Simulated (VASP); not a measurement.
# LuC2 (Immm) in VASP: single point with PBEsol

Aim: the single point of LuC2 with PBEsol.

Program: VASP 6.6.1. These are calculated values, not measurements. Logs are shortened: lines on timing, memory, paths and dates and some standing lists are left out, and cuts for length are marked.

**1. The cell of the first run**

The structure is orthorhombic, space group Immm (No. 71). Conventional cell: a = 3.556 Å, b = 4.674 Å, c = 4.863 Å, α = 90.00°, β = 90.00°, γ = 90.00°. Within 3.2 Å of Lu (site symmetry mmm) lie 8 C at 2.45 to 2.52 Å. Within 1.8 Å of C (site symmetry m2m) lie 1 C at 1.31 Å.

**2. Single point, PBEsol**

INCAR reads:

```
  ALGO = Normal
  EDIFF = 1E-7
  ENCUT = 520
  GGA = PS
  ISIF = 2
  ISMEAR = -1
  LASPH = T
  LCHARG = F
  LREAL = F
  LWAVE = F
  NBANDS = 24
  NELM = 60
  PREC = Accurate
  SIGMA = 0.05
```

KPOINTS reads:

```
k-points
0
Gamma
  10 10 10
```

POSCAR reads:

```
LuC2
1.0
    3.8123600101     -0.0000000084     -0.0000000173
   -0.7107529321      3.7455198726     -0.0000000100
   -0.9477725012     -2.3721205885      2.8299929410
Lu C
1 2
Direct
    0.0000000000      0.0000000000      0.0000000000
    0.6402150000      0.5000000000      0.1402150000
    0.3597850000      0.5000000000      0.8597850000
```

Potentials or basis: VASP PAW PBE potentials, release 64 (Lu, C).

The run is started by

```
cat potpaw_PBE.64/Lu/POTCAR potpaw_PBE.64/C/POTCAR > POTCAR
mpirun -np 1 vasp_std > vasp.out
```

OUTCAR:

```text
EDIFF = 1E-7
   ENCUT = 520
   GGA = PS
   ISIF = 2
   ISMEAR = -1
   LASPH = T
   LREAL = F
   NELM = 60
   PREC = Accurate

 ion  position               nearest neighbor table
   1  0.000  0.000  0.000-   3 2.45   2 2.45   3 2.45   2 2.45   2 2.52   3 2.52   2 2.52   3 2.52

   2  0.640  0.500  0.140-   3 1.31   1 2.45   1 2.45   1 2.52   1 2.52
   3  0.360  0.500  0.860-   2 1.31   1 2.45   1 2.45   1 2.52   1 2.52

  LATTYP: Found a body centered orthorhombic cell.
 ALAT       =     3.5560922648
 B/A-ratio  =     1.3142257627
 C/A-ratio  =     1.3675156936

  Lattice vectors:

 A1 = (   3.8123600101,  -0.0000000084,  -0.0000000173)
 A2 = (  -0.7107529321,   3.7455198726,  -0.0000000100)
 A3 = (  -0.9477725012,  -2.3721205885,   2.8299929410)

Analysis of symmetry for initial positions (statically):
=====================================================================
 Subroutine PRICEL returns:
 Original cell was already a primitive cell.

 Routine SETGRP: Setting up the symmetry group for a
 body centered orthorhombic supercell.

 Subroutine GETGRP returns: Found  8 space group operations
 (whereof  8 operations were pure point group operations)
 out of a pool of  8 trial point group operations.

The static configuration has the point symmetry D_2h.

Analysis of symmetry for dynamics (positions and initial velocities):
=====================================================================
 Subroutine PRICEL returns:
 Original cell was already a primitive cell.

 Routine SETGRP: Setting up the symmetry group for a
 body centered orthorhombic supercell.

 Subroutine GETGRP returns: Found  8 space group operations
 (whereof  8 operations were pure point group operations)
 out of a pool of  8 trial point group operations.

The dynamic configuration has the point symmetry D_2h.

 Subroutine INISYM returns: Found  8 space group operations
 (whereof  8 operations are pure point group operations),
 and found     1 'primitive' translations

----------------------------------------------------------------------------------------

                                     Primitive cell

  volume of cell :      40.4102

  direct lattice vectors                    reciprocal lattice vectors
     3.812360010 -0.000000008 -0.000000017     0.262304714  0.049775159  0.129568476
[... 78 lines left out ...]
 SYSTEM =  unknown system
   PREC   = accura    normal or accurate (medium, high low for compatibility)
   ISTART =      0    job   : 0-new  1-cont  2-samecut
   ICHARG =      2    charge: 1-file 2-atom 10-const
   ISPIN  =      1    spin polarized calculation?
   LNONCOLLINEAR =      F non collinear calculations
   LSORBIT =      F    spin-orbit coupling
   LASPH  =      T    aspherical Exc in radial PAW
   ENCUT  =  520.0 eV  38.22 Ry    6.18 a.u.   7.09  7.09  7.09*2*pi/ulx,y,z
   NELM   =     60;   NELMIN=  2; NELMDL= -5     # of ELM steps
   EDIFF  = 0.1E-06   stopping-criterion for ELM
   LREAL  =      F    real-space projection
   EDIFFG = 0.1E-05   stopping-criterion for IOM
   NSW    =      0    number of steps for IOM
   IBRION =     -1    ionic relax: 0-MD 1-quasi-New 2-CG
   NFREE  =      0    steps in history (QN), initial steepest desc. (CG)
   ISIF   =      2    stress and relaxation
   ISYM   =      2    0-nonsym 1-usesym 2-fastsym
   POTIM  = 0.5000    time-step for ionic-motion
   TEBEG  =    0.0;   TEEND  =   0.0 temperature during run
   PSTRESS=    0.0 pullay stress
   NELECT =      33.0000    total number of electrons
   NUPDOWN=      -1.0000    fix difference up-down
   EMIN   =  10.00;   EMAX   =-10.00  energy-range for DOS
   EFERMI =   0.00;   METHOD = LEGACY
   ISMEAR =    -1;   SIGMA  =   0.05  broadening in eV -4-tet -1-fermi 0-gaus
   EFERMI_NEDOS =   21; number of points for ismear=-14 and -15
   IALGO  =     38    algorithm
   IMIX   =      4    mixing-type and parameters
     AMIX     =   0.40;   BMIX     =  1.00
     AMIX_MAG =   1.60;   BMIX_MAG =  1.00
  volume/ion in A,a.u.               =      13.47        90.90
  Fermi-wavevector in a.u.,A,eV,Ry     =   1.530203  2.891664 31.858327  2.341521
  Thomas-Fermi vector in A             =   2.637718
   LORBIT       =      0    0 simple, 1 ext, 2 COOP (PROOUT), +10 PAW based schemes
   GGA     = PS    functional components
   LHFCALC =     F    Hartree Fock is set to
   AEXX    =    0.0000 exact exchange contribution
   IVDW    =     0    specifies the selected vdW correction
   LEPSILON=     F    determine dielectric tensor
   LRPA    =     F    only Hartree local field effects (RPA)
 non-spin polarized calculation
  energy-cutoff  :      520.00
  volume of cell :       40.41
 maximum number of plane-waves:      1104
   NGX = 15   NGY = 15   NGZ = 15

 number of electron      33.0000004 magnetization

 Free energy of the ion-electron system (eV)
  ---------------------------------------------------
  ext. energy  EPLUGINS =         0.00000000
  ---------------------------------------------------
  free energy    TOTEN  =       -24.46231682 eV

  energy without entropy =      -24.45321456  energy(sigma->0) =      -24.45776569

 E-fermi :   4.1287     XC(G=0): -11.5513

 val. band max:        4.1158021625   @ k =  -0.2000   0.4000   0.1000
 cond. band min:       4.1304341762   @ k =   0.5000   0.2000   0.1000
 fundamental gap:      0.0146320137
 Fermi energy:         4.1287061433

 k-point     1 :       0.0000    0.0000    0.0000
  band No.  band energies     occupation
      1     -52.0378      2.00000
      2     -22.7098      2.00000
      3     -22.6731      2.00000
      4     -22.6288      2.00000
      5     -11.5649      2.00000
      6      -2.1011      2.00000
[... 637 lines left out ...]
     23      11.5751      0.00000
     24      12.8810      0.00000

 [... further k-points ...]
[... 5 lines left out ...]
  --------------------------------------------------------------------------------------
  -------------------------------------------------------------------------------------
  Total       -1.0001067     -0.9651163     -1.0077321      0.0921959      0.0792120     -0.0956569
  in kB      -39.6520418    -38.2647507    -39.9543729      3.6553675      3.1405824     -3.7925867
  external PRESSURE =     -39.2903884 kB  Pullay stress =       0.0000000 kB

 VOLUME and BASIS-vectors are now :
 -----------------------------------------------------------------------------
  energy-cutoff  :      520.00
  volume of cell :       40.41
      direct lattice vectors                 reciprocal lattice vectors
     3.812360010 -0.000000008 -0.000000017     0.262304714  0.049775159  0.129568476
    -0.710752932  3.745519873 -0.000000010     0.000000002  0.266985635  0.223789295
    -0.947772501 -2.372120589  2.829992941     0.000000002  0.000000001  0.353357773

 POSITION                                       TOTAL-FORCE (eV/Angst)
 -----------------------------------------------------------------------------------
      0.00000      0.00000      0.00000        -0.000000      0.000000     -0.000000
      1.95246      1.54015      0.39681         0.007562     -0.006262      0.007470
      0.20137     -0.16675      2.43319        -0.007562      0.006262     -0.007470
 -----------------------------------------------------------------------------------
    total drift:                                0.000000      0.000000      0.000000

  FREE ENERGIE OF THE ION-ELECTRON SYSTEM (eV)
  ---------------------------------------------------
  free  energy   TOTEN  =       -24.4623168155 eV

  energy  without entropy=      -24.4532145593  energy(sigma->0) =      -24.45776569
```

OSZICAR:

```text
N       E                     dE             d eps       ncg     rms          rms(c)
DAV:   1     0.156524620779E+03    0.15652E+03   -0.13198E+04 11312   0.435E+03
DAV:   2    -0.116079626482E+02   -0.16813E+03   -0.15684E+03 10000   0.509E+02
DAV:   3    -0.264472787752E+02   -0.14839E+02   -0.14582E+02 10000   0.945E+01
DAV:   4    -0.269994734962E+02   -0.55219E+00   -0.54959E+00 10496   0.177E+01
DAV:   5    -0.270232927744E+02   -0.23819E-01   -0.23814E-01 11824   0.349E+00    0.998E+00
DAV:   6    -0.245565622879E+02    0.24667E+01   -0.53234E+00 13984   0.452E+01    0.469E+00
DAV:   7    -0.244737816019E+02    0.82781E-01   -0.13758E+00 12536   0.155E+01    0.223E+00
DAV:   8    -0.244631054412E+02    0.10676E-01   -0.82473E-02 13064   0.409E+00    0.804E-01
DAV:   9    -0.244620752130E+02    0.10302E-02   -0.12376E-02 13032   0.140E+00    0.119E-01
DAV:  10    -0.244622910506E+02   -0.21584E-03   -0.83373E-04 13368   0.513E-01    0.489E-02
DAV:  11    -0.244623158349E+02   -0.24784E-04   -0.16112E-04 12352   0.283E-01    0.603E-03
DAV:  12    -0.244623165910E+02   -0.75608E-06   -0.10512E-05 12512   0.327E-02    0.413E-03
DAV:  13    -0.244623168548E+02   -0.26385E-06   -0.92571E-07 12920   0.207E-02    0.115E-03
DAV:  14    -0.244623168155E+02    0.39334E-07   -0.68464E-08  6560   0.244E-03
   1 F= -.24462317E+02 E0= -.24457766E+02  d E =-.910226E-02
```

stdout:

```text
POSCAR found type information on POSCAR LuC
 POSCAR found :  2 types and       3 ions
 scaLAPACK will be used
 -----------------------------------------------------------------------------
|                                                                             |
|                                                                             |
|     You enforced a specific xc type in the INCAR file but a different       |
|     I HOPE YOU KNOW WHAT YOU ARE DOING!                                     |
|                                                                             |
 -----------------------------------------------------------------------------

 LDA part: xc-table for (Slater+PW92), standard interpolation
 POSCAR, INCAR and KPOINTS ok, starting setup
 FFT: planning ... GRIDC
 FFT: planning ... GRID_SOFT
 FFT: planning ... GRID
 WAVECAR not read
 entering main loop
```

Wall time 2.6 min (1 thread of AMD EPYC 7R13 (Zen 3), shared host); peak memory 0.27 GiB.

What came out:

| Item | Value |
| --- | --- |
| Free energy | -24.4623 eV |
| Pressure | -3.9 GPa |
| Largest force | 0.012 eV/Å |
| Band gap on the k mesh | zero (an odd number of electrons rules out a gap without spin polarisation) |

Forces in eV/Å, atoms in the order of the input:
```
Lu   0.000  0.000  0.000
C    0.008 -0.006  0.007
C   -0.008  0.006 -0.007
```

Levels at points of the mesh, in eV from the Fermi level:
| k point | band 12 | band 13 | band 14 | band 15 | band 16 | band 17 | band 18 | band 19 | band 20 | band 21 |
| --- | --- | --- | --- | --- | --- | --- | --- | --- | --- | --- |
| (0.00, 0.00, 0.00) | -4.89 | -4.89 | -4.18 | -2.73 | -2.73 | -2.42 | -0.82 | 2.39 | 2.52 | 4.31 |
| (0.50, 0.00, 0.00) | -4.92 | -4.90 | -4.89 | -4.41 | -2.98 | 1.56 | 1.60 | 3.03 | 4.49 | 4.87 |
| (0.00, 0.50, 0.00) | -4.93 | -4.91 | -4.88 | -4.69 | -3.78 | 0.84 | 3.50 | 4.04 | 4.08 | 5.34 |
| (0.50, 0.50, 0.00) | -4.91 | -4.90 | -4.50 | -3.92 | -3.57 | -2.00 | -0.24 | 4.50 | 5.09 | 5.75 |
| (0.50, 0.50, 0.50) | -4.92 | -4.90 | -4.87 | -4.81 | -3.56 | 0.79 | 1.19 | 3.35 | 5.12 | 5.80 |

Caveat: the PAW data sets were made with another functional, which shifts forces and pressure a little; spin-orbit coupling is left out, which moves the levels of the heavy elements.
